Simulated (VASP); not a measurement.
**SnSe2 with LDA: from relaxation to properties**

Wanted: the relaxed cell of SnSe2 and its properties. The steps: rough relaxation of the start cell, relaxing cell and atoms (LDA), second relaxation, density, ELF and potential (LDA), bands along the symmetry lines (LDA), density of states (LDA), NMR shifts (LDA) and elastic constants (LDA). The start cell is built, not measured: it takes the structure of COD entry 9009120, SnS2 (space group 164 there), with some of its atoms replaced by other elements, volume scaled by an estimate.

Program: VASP 6.6.1. Level of theory: LDA; plane waves and PAW (Sn_d, Se). Results are calculated unless marked as measured.

**What experiment says.**

For SnSe2, CdI2-type layered (CVT-grown single crystal), “Temperature Dependent Excitonic Transition Energy and Enhanced Electron-Phonon Coupling in Layered Ternary SnS2-xSex Semiconductors with Fully Tunable Stoichiometry” (2021, pmc:8069899) gives, by HRTEM: lattice constant a 3.83 ± 0.02 Å [a from HRTEM images, limited precision; measurement temperature not stated]; lattice constant c 6.12 ± 0.02 Å [measurement temperature not stated].

This is a report of a sequence of runs, with most program output left out.

## Step 1: Set-up

Before any relaxation, the start is as follows. Symmetry: P-3m1, No. 164, trigonal system. Conventional cell: a = 3.707 Å, b = 3.707 Å, c = 5.978 Å, α = 90.00°, β = 90.00°, γ = 120.00°. Sn has 6 Se at 2.61 Å nearest. Nearest to Se lie 3 Sn at 2.61 Å. It derives from SnS2. it takes the structure of COD entry 9009120, SnS2 (space group 164 there), with some of its atoms replaced by other elements, volume scaled by an estimate. Farther neighbours and most contacts between anions are not listed.

Structure file:

```cif
data_structure
_symmetry_space_group_name_H-M 'P-3m1'
_symmetry_Int_Tables_number 164
_cell_length_a 3.7073
_cell_length_b 3.7073
_cell_length_c 5.9782
_cell_angle_alpha 90.000
_cell_angle_beta 90.000
_cell_angle_gamma 120.000
_cell_volume 71.16
loop_
_atom_site_label
_atom_site_type_symbol
_atom_site_symmetry_multiplicity
_atom_site_Wyckoff_symbol
_atom_site_fract_x
_atom_site_fract_y
_atom_site_fract_z
_atom_site_occupancy
Sn1 Sn 1 a 0.00000 0.00000 0.00000 1
Se1 Se 2 d 0.33333 0.66667 0.25000 1
```

## Step 2: Rough relaxation of the start cell

The start is only an estimate, so a cheap relaxation brings it near a minimum before any careful run. LDA, the lowest rung, knows the local density alone.

INCAR reads:

```
SYSTEM = SnSe2
PREC = Normal
ENCUT = 400
EDIFF = 1E-05
NELM = 60
ISMEAR = -1
SIGMA = 0.05
LREAL = .FALSE.
ALGO = Fast
GGA = CA
NBANDS = 19
LORBIT = 11
LWAVE = .FALSE.
LCHARG = .FALSE.
IBRION = 2
NSW = 40
ISIF = 3
EDIFFG = -0.04
```

POSCAR reads:

```
SnSe2
1.0
    3.7073400000      0.0000000000      0.0000000000
   -1.8536700000      3.2106510000      0.0000000000
    0.0000000000      0.0000000000      5.9782010000
Sn Se
1 2
Direct
    0.0000000000      0.0000000000      0.0000000000
    0.3333333300      0.6666666700      0.2500000000
    0.6666666700      0.3333333300      0.7500000000
```

KPOINTS reads:

```
Automatic mesh
0
Gamma
5 5 3
0 0 0
```

PAW data sets: Sn_d and Se (LDA family, release 64).

Started as:

```sh
mpirun -np 1 vasp_std
```

The job ended after 23 s (1 MPI rank of Intel Xeon Platinum 8375C at 2.90GHz (Ice Lake), shared host; peak memory 0.13 GiB).

The gap is read on the k-mesh alone, so it is an upper bound where the band edges lie off the mesh. The bonds form layers, held to each other by dispersion, which LDA lacks; its overbinding stands in for it by accident. This relaxation is a rough one on cheap settings, only to bring the start near its minimum. The run keeps the 12 symmetry operations of its start, so it cannot find a distortion of lower symmetry.

Relaxation path:

```csv
step,energy less that of the first step (eV),largest force (eV/Å),pressure (GPa),volume (Å³)
1,0.0000,1.2565,7.94,71.16
2,0.0024,0.8319,-6.01,83.96
3,-0.1702,0.0670,-0.37,77.09
4,-0.1703,0.0958,-0.07,76.91
5,-0.1712,0.0862,-0.17,76.73
6,-0.1733,0.0557,0.07,76.18
7,-0.1749,0.0089,0.30,75.10
8,-0.1755,0.0228,0.10,75.10
9,-0.1763,0.0679,-0.26,75.10
10,-0.1770,0.0300,-0.09,74.88
11,-0.1772,0.0026,0.04,74.72
```

```csv
"conventional cell, symmetrised",before,after,change
a (Å),3.707,3.805,+2.6 %
b (Å),3.707,3.805,+2.6 %
c (Å),5.978,5.960,-0.3 %
volume (Å³/atom),23.72,24.91,+5.0 %
```

The atoms that moved most (Å, as changes of fractional coordinates times the final cell):

```csv
atom,dx,dy,dz,length
Se2,0.000,0.000,0.081,0.081
Se3,0.000,0.000,-0.081,0.081
```

Final coordinates:

```xyz
3
Lattice="3.8048 0.0000 0.0000 -1.9024 3.2950 0.0000 0.0000 0.0000 5.9599" Properties=species:S:1:pos:R:3 pbc="T T T"
Sn    0.0000    0.0000    0.0000
Se    0.0000    2.1967    1.5714
Se    1.9024    1.0983    4.3884
```

A gap read on the k-mesh alone can miss the band edges.

This step gave:

| Item | Value |
| --- | --- |
| electrons | 26 |
| bands | 19 |
| irreducible k-points | 12 |
| symmetry operations | 12 |
| free energy (TOTEN) | -13.74 eV |
| energy at zero smearing | -13.74 eV |
| Fermi energy | 4.753 eV |
| pressure | 0.03611 GPa |
| metallic | no |
| valence top at k | 0, 0, 0 |
| conduction bottom at k | 0, 0.4, 0.3333 |
| least direct gap at k | 0, 0, 0 |
| SCF cycles over all ionic steps | 80 |
| gap on the k-mesh | 0.4044 eV |
| least direct gap on the k-mesh | 0.7390 eV |

It ends with a largest force of 0.003 eV/Å and a pressure of 0.04 GPa.

## Step 3: Relaxing cell and atoms (LDA)

Properties are meant for the cell that this level of theory prefers, so cell and atoms are relaxed first (ISIF = 3) until forces and stress are small; EDIFFG sets the threshold.

INCAR reads:

```
SYSTEM = SnSe2
PREC = Accurate
ENCUT = 400
EDIFF = 1E-06
NELM = 100
ISMEAR = -1
SIGMA = 0.05
LREAL = .FALSE.
ALGO = Normal
GGA = CA
NBANDS = 19
LORBIT = 11
LWAVE = .FALSE.
LCHARG = .FALSE.
IBRION = 2
NSW = 60
ISIF = 3
EDIFFG = -0.01
```

POSCAR reads:

```
SnSe2
1.0
    3.8047695997      0.0000000000      0.0000000000
   -1.9023847999      3.2950275386      0.0000000000
    0.0000000000      0.0000000000      5.9598504744
Sn Se
1 2
Direct
    0.0000000000      0.0000000000      0.0000000000
    0.3333333300      0.6666666700      0.2636671560
    0.6666666700      0.3333333300      0.7363328440
```

KPOINTS reads:

```
Automatic mesh
0
Gamma
7 7 4
0 0 0
```

Started as:

```sh
mpirun -np 1 vasp_std
```

It took 2.1 min on 1 MPI rank; peak memory 0.17 GiB.

Step by step:

```csv
step,energy less that of the first step (eV),largest force (eV/Å),pressure (GPa),volume (Å³)
1,0.0000,0.0740,-0.04,74.72
2,-0.0005,0.0416,-0.10,74.65
3,-0.0007,0.0089,-0.16,74.58
4,-0.0010,0.0252,0.04,74.26
5,-0.0010,0.0340,0.17,74.10
6,-0.0012,0.0307,0.19,74.02
7,-0.0016,0.0214,0.19,73.80
8,-0.0017,0.0038,0.22,73.36
9,-0.0018,0.0314,-0.13,73.69
10,-0.0019,0.0188,-0.01,73.57
11,-0.0019,0.0182,-0.03,73.56
12,-0.0019,0.0072,0.12,73.46
13,-0.0019,0.0170,0.00,73.55
14,-0.0019,0.0173,0.03,73.55
15,-0.0019,0.0179,0.03,73.56
16,-0.0019,0.0098,-0.01,73.59
```

```csv
"conventional cell, symmetrised",before,after,change
a (Å),3.805,3.805,+0.0 %
b (Å),3.805,3.805,+0.0 %
c (Å),5.960,5.868,-1.5 %
volume (Å³/atom),24.91,24.53,-1.5 %
```

The atoms that moved most (Å, as changes of fractional coordinates times the final cell):

```csv
atom,dx,dy,dz,length
Se2,0.000,0.000,0.031,0.031
Se3,0.000,0.000,-0.031,0.031
```

The relaxed structure:

```cif
data_structure
_symmetry_space_group_name_H-M 'P 1'
_symmetry_Int_Tables_number 1
_cell_length_a 3.8053
_cell_length_b 3.8053
_cell_length_c 5.8683
_cell_angle_alpha 90.000
_cell_angle_beta 90.000
_cell_angle_gamma 120.000
_cell_volume 73.59
loop_
_atom_site_label
_atom_site_type_symbol
_atom_site_fract_x
_atom_site_fract_y
_atom_site_fract_z
_atom_site_occupancy
Sn1 Sn 0.00000 0.00000 0.00000 1
Se2 Se 0.33333 0.66667 0.26895 1
Se3 Se 0.66667 0.33333 0.73105 1
```

Numbers from this step:

- irreducible k-points: 28
- free energy (TOTEN): -13.79 eV
- energy at zero smearing: -13.79 eV
- Fermi energy: 5.063 eV
- pressure: -0.008802 GPa
- valence top at k: 0.1429, 0, 0
- conduction bottom at k: 0, 0.4286, 0.25
- SCF cycles over all ionic steps: 84
- gap on the k-mesh: 0.3610 eV
- least direct gap on the k-mesh: 0.6480 eV

It ends with a largest force of 0.010 eV/Å and a pressure of -0.01 GPa.

## Step 4: Second relaxation

The basis stayed that of the start cell while the cell moved. A rerun from the cell reached resets it; the error of the finite cutoff stays.

INCAR is that of step 3.

POSCAR reads:

```
SnSe2
1.0
    3.8052666565      0.0000000000      0.0000000000
   -1.9026333283      3.2954580026      0.0000000000
    0.0000000000      0.0000000000      5.8682581879
Sn Se
1 2
Direct
    0.0000000000      0.0000000000      0.0000000000
    0.3333333300      0.6666666700      0.2689524411
    0.6666666700      0.3333333300      0.7310475589
```

KPOINTS is that of step 3.

Started as:

```sh
mpirun -np 1 vasp_std
```

The job ended after 25 s (1 MPI rank; peak memory 0.16 GiB).

Little changed from the start: no atom moved by 0.005 Å and no cell edge by 0.1 %.

This step gave:

* Fermi energy: 5.062 eV
* pressure: -0.001945 GPa
* SCF cycles over all ionic steps: 16
* gap on the k-mesh: 0.3607 eV
* least direct gap on the k-mesh: 0.6447 eV

It ends with a largest force of 0.005 eV/Å and a pressure of 0.00 GPa. The volume moved by only 0.01 %, so the volume is settled.

## Step 5: Density, ELF and potential (LDA)

The relaxed cell gets a fresh self-consistent run, on a basis set for its own volume, to fix the density and to check the remaining stress.

Edit INCAR of step 4 so:

```diff
@@ -13,6 +13,5 @@
 LWAVE = .FALSE.
-LCHARG = .FALSE.
-IBRION = 2
-NSW = 60
-ISIF = 3
-EDIFFG = -0.01
+LCHARG = .TRUE.
+ISIF = 2
+LELF = .TRUE.
+LVHAR = .TRUE.
```

POSCAR reads:

```
SnSe2
1.0
    3.8057682121      0.0000000000      0.0000000000
   -1.9028841061      3.2958923627      0.0000000000
    0.0000000000      0.0000000000      5.8675203472
Sn Se
1 2
Direct
    0.0000000000      0.0000000000      0.0000000000
    0.3333333300      0.6666666700      0.2688697935
    0.6666666700      0.3333333300      0.7311302065
```

KPOINTS is that of step 4.

Started as:

```sh
mpirun -np 1 vasp_std
```

Wall time 20 s (1 MPI rank); peak memory 0.16 GiB.

This step gave:

| Quantity | Value |
| --- | --- |
| SCF cycles | 12 |
| pressure | 0.01317 GPa |

Valence electrons inside each PAW sphere by angular momentum. Sphere charges, by row:

```csv
atom,s (e),p (e),d (e),tot (e)
Sn1,1.084,1.054,10.1,12.24
Se2,1.493,2.298,0.03,3.821
Se3,1.493,2.298,0.03,3.821
```

Electrostatic potential energy in the ac plane at fractional y = 0.000, with atoms of Sn within 0.2 Å of it. With pseudopotentials it is smooth inside the atoms' cores, unlike the true potential.

Values in eV, 21 rows by 14 columns, each cell a mean:
```
-90 -88 -65 -30  -6   0   2   2   1  -1 -11 -40 -75 -89
-80 -71 -45 -18  -3   0   2   2   1  -1  -6 -25 -55 -74
-42 -35 -18  -5  -1   1   1   1   1   0  -2  -8 -24 -37
-11  -8  -3  -1   0   0   0  -1   0   0   0  -1  -5  -9
 -1  -1   0   1   1   0  -2  -2  -1   0   1   1   0  -1
  2   2   3   2   1   0  -2  -2  -1   0   2   3   3   2
  4   4   4   3   2   0  -1  -1  -1   1   3   3   4   4
  5   4   4   4   3   2   1   1   1   3   4   4   4   5
  5   5   5   5   4   3   3   3   3   4   4   5   5   5
  5   5   5   5   5   4   4   4   4   4   5   5   5   5
  5   5   5   5   5   4   4   4   4   4   5   5   5   5
  5   5   5   5   4   4   3   3   4   4   4   5   5   5
  5   5   4   4   4   3   2   1   2   3   4   4   5   5
  4   4   4   4   3   1   0  -1   0   2   3   4   4   4
  3   3   3   3   2   0  -1  -2  -1   0   2   3   3   3
  0   1   1   2   1  -1  -2  -2  -2   0   1   2   1   0
 -6  -5  -2   0   1   0  -1  -1  -1   0   0  -1  -3  -5
-31 -25 -12  -3  -1   1   1   1   1   0  -1  -5 -16 -27
-69 -60 -36 -13  -2   0   1   2   1   0  -4 -19 -45 -63
-90 -86 -61 -27  -6   0   2   2   1  -1 -10 -37 -72 -88
-90 -90 -71 -34  -8   0   2   2   1  -2 -13 -45 -81 -90
```
Columns run along a (3.8 Å; values clipped at the 3rd and 97th percentile), rows up along c (5.9 Å). Atoms in or near the plane, at fractional coordinates: Sn at (0.00, 0.00).

ELF in the ac plane at fractional y = 0.000, with atoms of Sn within 0.2 Å of it. It is the smooth field of the valence electrons, not physical close to the nuclei.

Ten even steps from '0' (0.01) to '9' (0.76), each cell a mean:
```
11343322234420
12444443444532
44445666664444
43346788876433
22357899986432
11247999986321
00136899985310
00125788864200
00012455532100
00000111110000
00000111110000
00011334321000
00024678763100
00136899975210
11247999986311
22357999986422
33346888876433
44445677765444
23444444444443
01343322234421
30243211234411
```
Columns run along a (3.8 Å), rows up along c (5.9 Å). Atoms in or near the plane, at fractional coordinates: Sn at (0.00, 0.00).

Valence density in the ac plane at fractional y = 0.000, with atoms of Sn within 0.2 Å of it. It is the smooth field of the valence electrons, not physical close to the nuclei.

Values in e/Å³, 21 rows by 14 columns, each cell a mean:
```
10  7  3  1  0  0  0  0  0  0  0  1  4  8
 5  4  2  1  0  0  0  0  0  0  0  1  2  4
 1  1  1  0  0  0  0  0  0  0  0  0  1  1
 0  0  0  0  0  0  0  0  0  0  0  0  0  0
 0  0  0  0  0  0  0  0  0  0  0  0  0  0
 0  0  0  0  0  0  0  0  0  0  0  0  0  0
 0  0  0  0  0  0  0  0  0  0  0  0  0  0
 0  0  0  0  0  0  0  0  0  0  0  0  0  0
 0  0  0  0  0  0  0  0  0  0  0  0  0  0
 0  0  0  0  0  0  0  0  0  0  0  0  0  0
 0  0  0  0  0  0  0  0  0  0  0  0  0  0
 0  0  0  0  0  0  0  0  0  0  0  0  0  0
 0  0  0  0  0  0  0  0  0  0  0  0  0  0
 0  0  0  0  0  0  0  0  0  0  0  0  0  0
 0  0  0  0  0  0  0  0  0  0  0  0  0  0
 0  0  0  0  0  0  0  0  0  0  0  0  0  0
 0  0  0  0  0  0  0  0  0  0  0  0  0  0
 1  1  0  0  0  0  0  0  0  0  0  0  1  1
 4  3  1  0  0  0  0  0  0  0  0  1  2  3
 9  6  3  1  0  0  0  0  0  0  0  1  4  7
12  9  4  1  0  0  0  0  0  0  0  2  5 10
```
Columns run along a (3.8 Å), rows up along c (5.9 Å). Atoms in or near the plane, at fractional coordinates: Sn at (0.00, 0.00).

In this run the pressure is 0.01 GPa, small enough to go on.

## Step 6: Bands along the symmetry lines (LDA)

The mesh alone shows little of the dispersion and can miss band extrema, so KPOINTS_OPT adds a path through the symmetry points after the self-consistent cycle.

INCAR reads:

```
SYSTEM = SnSe2
PREC = Accurate
ENCUT = 400
EDIFF = 1E-06
NELM = 100
ISMEAR = -1
SIGMA = 0.05
LREAL = .FALSE.
ALGO = Normal
GGA = CA
NBANDS = 26
LORBIT = 11
LWAVE = .FALSE.
LCHARG = .FALSE.
```

POSCAR is that of step 5.

KPOINTS is that of step 5.

KPOINTS_OPT reads:

```
Line mode
16
Line-mode
Reciprocal
  0.00000000   0.00000000   0.00000000 GAMMA
  0.50000000   0.00000000   0.00000000 M

  0.50000000   0.00000000   0.00000000 M
  0.33333333   0.33333333   0.00000000 K

  0.33333333   0.33333333   0.00000000 K
  0.00000000   0.00000000   0.00000000 GAMMA

  0.00000000   0.00000000   0.00000000 GAMMA
  0.00000000   0.00000000   0.50000000 A

  0.00000000   0.00000000   0.50000000 A
  0.50000000   0.00000000   0.50000000 L

  0.50000000   0.00000000   0.50000000 L
  0.33333333   0.33333333   0.50000000 H

  0.33333333   0.33333333   0.50000000 H
  0.00000000   0.00000000   0.50000000 A

  0.50000000   0.00000000   0.50000000 L
  0.50000000   0.00000000   0.00000000 M

  0.33333333   0.33333333   0.00000000 K
  0.33333333   0.33333333   0.50000000 H
```

Started as:

```sh
mpirun -np 1 vasp_std
```

The job ended after 1.9 min (1 MPI rank; peak memory 0.18 GiB).

Spin-orbit coupling is off here; with elements this heavy it splits and shifts levels by tenths of an eV or more.

This step gave:

* bands: 26
* pressure: 0.01011 GPa
* least gap on mesh and path: 0.2470 eV
* least direct gap on mesh and path: 0.6447 eV
* valence top at k: 0.06667, 0.06667, 0
* conduction bottom at k: 0.5, 0, 0.3333

Electronic bands along the path, in eV, zero at the valence-band top; v1 is the highest filled band, c1 the lowest empty one:

```csv
point,v4,v3,v2,v1,c1,c2,c3,c4
Γ,-0.90,-0.74,-0.74,-0.15,0.50,2.66,4.32,4.32
0.53 of the way,-2.93,-2.36,-0.55,-0.34,1.57,3.47,4.78,5.25
M,-3.59,-2.96,-2.02,-0.48,1.01,3.24,4.65,4.65
0.53 of the way,-3.55,-3.40,-2.00,-1.78,0.85,4.95,4.97,5.90
K,-3.83,-3.55,-2.31,-2.31,0.45,6.21,6.21,6.82
0.53 of the way,-3.57,-1.49,-1.49,-0.35,1.72,4.45,4.57,5.07
Γ,-0.90,-0.74,-0.74,-0.15,0.50,2.66,4.32,4.32
0.47 of the way,-1.02,-1.02,-0.56,-0.56,1.56,2.67,4.10,4.10
A,-1.10,-1.10,-0.42,-0.42,2.35,2.51,3.85,3.85
0.47 of the way,-2.23,-1.89,-1.69,-0.84,1.19,4.15,5.12,5.41
L,-2.61,-2.22,-1.35,-1.24,0.50,3.63,4.30,5.56
0.47 of the way,-3.83,-3.14,-0.82,-0.68,1.25,3.83,4.89,5.04
H,-4.72,-4.24,-0.47,-0.47,2.18,3.95,3.95,5.44
0.47 of the way,-3.14,-2.54,-1.30,-1.05,1.74,4.08,5.33,5.46
A,-1.10,-1.10,-0.42,-0.42,2.35,2.51,3.85,3.85
jump to L,-2.61,-2.22,-1.35,-1.24,0.50,3.63,4.30,5.56
0.53 of the way,-3.13,-2.83,-1.32,-0.81,0.41,3.49,5.18,5.25
M,-3.59,-2.96,-2.02,-0.48,1.01,3.24,4.65,4.65
jump to K,-3.83,-3.55,-2.31,-2.31,0.45,6.21,6.21,6.82
0.47 of the way,-4.33,-3.88,-1.45,-1.45,1.16,5.15,5.15,6.28
H,-4.72,-4.24,-0.47,-0.47,2.18,3.95,3.95,5.44
```

Of the projections kept (Sn, Se), the largest for each band there; the rest of the weight can lie on other orbitals:

```csv
point,v4,v3,v2,v1,c1,c2,c3,c4
Γ,Se 0.78,Se 0.92,Se 0.92,Se 0.85,Se 0.57,Sn 0.52,Sn 0.70,Sn 0.70
M,Se 0.77,Se 0.69,Se 0.83,Se 0.92,Se 0.62,Sn 0.58,Sn 0.61,Se 0.67
K,Se 0.67,Se 0.62,Se 0.92,Se 0.92,Se 0.57,Se 0.64,Se 0.64,Se 0.51
Γ,Se 0.78,Se 0.92,Se 0.92,Se 0.85,Se 0.57,Sn 0.52,Sn 0.70,Sn 0.70
A,Se 0.81,Se 0.81,Se 0.92,Se 0.92,Se 0.62,Sn 0.65,Sn 0.75,Sn 0.75
L,Se 0.66,Se 0.71,Se 0.84,Se 0.93,Se 0.63,Se 0.66,Sn 0.57,Sn 0.51
```

The path lowers the gap by 0.11 eV against the mesh alone, so a band edge lies off the mesh.

## Step 7: Density of states (LDA)

A density of states needs more k-points than a total energy; ISMEAR = -5 takes tetrahedra, and LORBIT projects the states on the PAW spheres. The mesh is finer than in the run before.

Edit INCAR of step 6 so:

```diff
@@ -5,3 +5,3 @@
 NELM = 100
-ISMEAR = -1
+ISMEAR = -5
 SIGMA = 0.05
@@ -14 +14,2 @@
 LCHARG = .FALSE.
+NEDOS = 2001
```

POSCAR is that of step 6.

KPOINTS reads:

```
Automatic mesh
0
Gamma
10 10 6
0 0 0
```

Started as:

```sh
mpirun -np 1 vasp_std
```

Wall time 60 s (1 MPI rank); peak memory 0.21 GiB.

[end of part 1 of 2]

[Lines on the potential files, build, host, timing and source positions are cut from VASP's logs without a mark.]

[Logs are printed without paths, hosts, clocks, repeated set-up lines and the standing remarks that a program may print on its own settings, such as how far it seeks lower states.]

[Hosts, paths, dates, database ids (printed as entryN), source tags and the programs' standing remarks are cut or masked in the printed files.]

[A measured line is paired with the nearest computed mode of its activity, which favours agreement.]

[In band tables of VASP the shares of atoms and orbitals are scaled to a sum of 1 inside the atoms' spheres.]
